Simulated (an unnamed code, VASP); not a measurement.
# Al2O3: VASP beside the unnamed code, part 2 of 2

Aim: how closely do two programs agree when they are given the same cell, functional and k mesh? The cell is taken from a series of runs on this material, whose earlier steps may have relaxed, scaled, displaced or heated it; both programs get it as it stands.

VASP 6.6.1 and the unnamed code.

So far: The starting structure; the unnamed code: single point, HSE06.

In doubt: the hybrid run may have settled on a false gap or state (step 2), so the values of those runs are not to be relied on.

## Step 3: VASP: single point, HSE06

Level of this step: HSE06, spin-polarised from a ferromagnetic start; plane waves and PAW (Al, O) (VASP).

The same cell, functional, mesh and smearing now go to VASP, with its own data sets.

Lines of VASP's logs that name or quote its potential files are left out.

The run reads the wave functions of an earlier VASP run, which isn't shown here.

Contents of INCAR:

```
SYSTEM = Al2O3
PREC = Accurate
ENCUT = 520
EDIFF = 1E-06
NELM = 100
ISMEAR = -1
SIGMA = 0.01
LREAL = Auto
ALGO = Normal
LHFCALC = .TRUE.
AEXX = 0.25
GGA = PE
HFSCREEN = 0.208
LASPH = .TRUE.
NELECT = 575
NBANDS = 371
ISPIN = 2
MAGMOM = -0 -0 -0 -0 -0 -0 -0 -0 -0 -0 -0 -0 -0 -0 -0 -0 -0 -0 -0 -0 -0 -0 -0 -0 -0 -0 -0 -0 -0 -0 -0 -0 -0 -0 -0 -0 -0 -0 -0 -0 -0 -0 -0 -0 -0 -0 -0 -0 0.01 0.01 0.01 0.01 0.01 0.01 0.01 0.01 0.01 0.01 0.01 0.01 0.01 0.01 0.01 0.01 0.01 0.01 0.01 0.01 0.01 0.01 0.01 0.01 0.01 0.01 0.01 0.01 0.01 0.01 0.01 0.01 0.01 0.01 0.01 0.01 0.01 0.01 0.01 0.01 0.01 0.01 0.01 0.01 0.01 0.01 0.01 0.01 0.01 0.01 0.01 0.01 0.01 0.01 0.01 0.01 0.01 0.01 0.01 0.01 0.01 0.01 0.01 0.01 0.01 0.01 0.01 0.01 0.01 0.01 0.01 0.01
PRECFOCK = Fast
LORBIT = 11
LWAVE = .FALSE.
LCHARG = .FALSE.
ISIF = 2
NUPDOWN = 1
```

Contents of POSCAR:

```
Al2O3
1.0
    9.6171201352      0.0000000000      0.0000000000
   -4.8085600676      8.3286703483      0.0000000000
    0.0000000000      0.0000000000     13.1248717635
Al O
48 72
Direct
    0.0000000000      0.0000000000      0.6480000000
    0.1666700000      0.3333300000      0.3146600000
[... 10 atom lines left out ...]
    0.0000000000      0.5000000000      0.6480000000
    0.1666700000      0.8333300000      0.3146600000
[... 1 atom line left out ...]
    0.0000000000      0.5000000000      0.8520000000
    0.1666700000      0.8333300000      0.5186700000
[... 2 atom lines left out ...]
    0.1666700000      0.8333300000      0.8146600000
[... 1 atom line left out ...]
    0.0000000000      0.5000000000      0.3520000000
[... 3 atom lines left out ...]
    0.6666700000      0.3333300000      0.3146600000
[... 2 atom lines left out ...]
    0.6666700000      0.3333300000      0.5186700000
[... 2 atom lines left out ...]
    0.6666700000      0.3333300000      0.8146600000
    0.8333300000      0.1666700000      0.4813300000
[... 2 atom lines left out ...]
    0.8333300000      0.1666700000      0.6853400000
    0.5000000000      0.5000000000      0.6480000000
[... 2 atom lines left out ...]
    0.5000000000      0.5000000000      0.8520000000
    0.6666700000      0.8333300000      0.5186700000
[... 2 atom lines left out ...]
    0.6666700000      0.8333300000      0.8146600000
    0.8333300000      0.6666700000      0.4813300000
    0.5000000000      0.5000000000      0.3520000000
[... 1 atom line left out ...]
    0.8333300000      0.6666700000      0.6853400000
    0.0137600000      0.3333300000      0.4166700000
[... 3 atom lines left out ...]
    0.1804200000      0.0137600000      0.5833300000
[... 4 atom lines left out ...]
    0.0000000000      0.3470900000      0.7500000000
[... 4 atom lines left out ...]
    0.3333300000      0.3195800000      0.5833300000
[... 2 atom lines left out ...]
    0.4862400000      0.1666700000      0.5833300000
    0.0137600000      0.8333300000      0.4166700000
[... 3 atom lines left out ...]
    0.1804200000      0.5137600000      0.5833300000
[... 1 atom line left out ...]
    0.1529100000      0.6529100000      0.7500000000
[... 2 atom lines left out ...]
    0.0000000000      0.8470900000      0.7500000000
    0.1666700000      0.6804200000      0.4166700000
[... 3 atom lines left out ...]
    0.3333300000      0.8195800000      0.5833300000
[... 2 atom lines left out ...]
    0.4862400000      0.6666700000      0.5833300000
    0.5137600000      0.3333300000      0.4166700000
[... 1 atom line left out ...]
    0.8470900000      0.0000000000      0.7500000000
[... 3 atom lines left out ...]
    0.6529100000      0.1529100000      0.7500000000
    0.8195800000      0.4862400000      0.4166700000
[... 1 atom line left out ...]
    0.5000000000      0.3470900000      0.7500000000
    0.6666700000      0.1804200000      0.4166700000
[... 3 atom lines left out ...]
    0.8333300000      0.3195800000      0.5833300000
[... 5 atom lines left out ...]
    0.8470900000      0.5000000000      0.7500000000
[... 1 atom line left out ...]
    0.6804200000      0.5137600000      0.5833300000
[... 1 atom line left out ...]
    0.6529100000      0.6529100000      0.7500000000
    0.8195800000      0.9862400000      0.4166700000
[... 2 atom lines left out ...]
    0.6666700000      0.6804200000      0.4166700000
[... 3 atom lines left out ...]
    0.8333300000      0.8195800000      0.5833300000
[... 2 atom lines left out ...]
    0.9862400000      0.6666700000      0.5833300000
```

Contents of KPOINTS:

```
Automatic mesh
0
Gamma
1 1 1
0 0 0
```

The projector-augmented-wave data sets are Al and O (PBE family, release 64).

Command:

```bash
export OMP_NUM_THREADS=3
mpirun -np 1 vasp_gam
```

Numbers of over 12 decimals in the logs are rounded to 6 here.

Output:

```text
[banner, memory and clock lines left out]
running    1 mpi-ranks, on    1 nodes
[...]
Offloading initialized ...    1 GPUs detected
[...]
LDA part: xc-table for (Slater+PW92), standard interpolation
 found WAVECAR, reading the header
 POSCAR, INCAR and KPOINTS ok, starting setup
[...]
reading WAVECAR
 the WAVECAR file was read successfully
 initial charge from wavefunction
 entering main loop
       N       E                     dE             d eps       ncg     rms          rms(c)
DAV:   1    -0.108689744270E+04   -0.10869E+04   -0.25957E+01  1800   0.867E+00    0.467E+01
DAV:   2    -0.108712662432E+04   -0.22918E+00   -0.78142E-01  1928   0.152E+00    0.348E+01
DAV:   3    -0.108708163668E+04    0.44988E-01   -0.41547E-02  1728   0.333E-01    0.221E+01
DAV:   4    -0.108706807967E+04    0.13557E-01   -0.94979E-03  1688   0.158E-01    0.133E+01
[...]
DAV:  10    -0.108706121070E+04    0.12551E-04   -0.74760E-06  1720   0.578E-03    0.514E-01
DAV:  11    -0.108706120770E+04    0.30000E-05   -0.24589E-06  1192   0.358E-03    0.301E-01
DAV:  12    -0.108706120767E+04    0.30581E-07   -0.12375E-06  1072   0.271E-03
   1 F= -.10870612E+04 E0= -.10870612E+04  d E =-.107623E-06  mag=     0.9990
```

Parts of OUTCAR (step 3):

```text
 magnetization (x)
# of ion       s       p       d       tot
------------------------------------------
    1       -0.000  -0.000   0.000  -0.001
    2       -0.000  -0.000   0.000  -0.001
    3       -0.000  -0.000   0.000  -0.001
    4       -0.000  -0.000   0.000  -0.001
    5       -0.000  -0.000   0.000  -0.001
    6       -0.000  -0.000   0.000  -0.001
[...]
118        0.000   0.013   0.000   0.013
  119        0.000   0.013   0.000   0.014
  120        0.000   0.013   0.000   0.014
--------------------------------------------------
tot         -0.002   0.948   0.000   0.946
```

The run ends at a pressure of -9.97 GPa, with forces up to 0.062 eV/Å.

## Step 4: Comparison

Known differences besides the potentials themselves: exact exchange at q = 0 is treated differently, which shows on coarse meshes; VASP keeps PBE cores, the unnamed code makes them for the functional; the cutoff is 420 eV in the unnamed code and 520 eV in VASP (PREC = Accurate, projectors in real space); VASP takes a coarser grid for exact exchange (PRECFOCK = Fast). Total energies have different zeros and are not compared.

Both answers:

| quantity | unnamed code | VASP | difference |
| --- | --- | --- | --- |
| total moment, fixed by the input (μB) | 1.00 | 1.00 | 0.00 |

Forces on 10 of the 120 atoms, those with the largest forces and the largest differences (eV/Å; atoms numbered as in POSCAR):

```csv
atom,"unnamed code x, y, z","VASP x, y, z"
Al4,"0.000, 0.000, 0.015","0.001, 0.000, 0.037"
Al7,"0.000, 0.000, -0.015","-0.001, 0.000, -0.037"
Al16,"0.000, 0.000, 0.015","0.001, 0.000, 0.037"
O49,"-0.054, 0.000, 0.000","-0.062, 0.001, 0.008"
O67,"-0.054, 0.000, 0.000","-0.062, 0.001, 0.008"
O84,"0.054, 0.000, 0.000","0.062, -0.001, -0.008"
O85,"-0.054, 0.000, 0.000","-0.062, 0.001, 0.008"
O102,"0.054, 0.000, 0.000","0.062, -0.001, -0.008"
O103,"-0.054, 0.000, 0.000","-0.062, 0.001, 0.008"
O120,"0.054, 0.000, 0.000","0.062, -0.001, -0.008"
```

The forces differ by 8.2 meV/Å r.m.s., which is 27.4 % of the r.m.s. force of 0.030 eV/Å (both taken over all components). VASP's last cycles still show a density residual of 3e-02, so its state may not be settled. The cell carries a charge of +1 e against a uniform background, so its pressure also hangs on how the neutralising background is counted, and in a defect's cell a gap may be the spacing between its levels.

## Step 5: Summary of results

```json
{
 "difference in total moment, fixed by the input (single point, HSE06)": "0.0010 μB",
 "r.m.s. force difference (single point, HSE06)": "8.2 meV/Å"
}
```

What this shows: The r.m.s. force difference is 8.2 meV/Å (single point, HSE06), within the 12 meV/Å picked in this series as the mark of a large difference. Such differences can come from data sets, numerical settings and the points named under the comparisons, not from the functional's error against experiment.

[Lines on the potential files, build, host, timing and source positions are cut from VASP's logs without a mark.]

[Logs are printed without paths, hosts, clocks, repeated set-up lines and the standing remarks that a program may print on its own settings, such as how far it seeks lower states.]

[Hosts, paths, dates, database ids (printed as entryN), source tags and the programs' standing remarks are cut or masked in the printed files.]

[VASP runs that did not converge can be left out without a line of their own.]
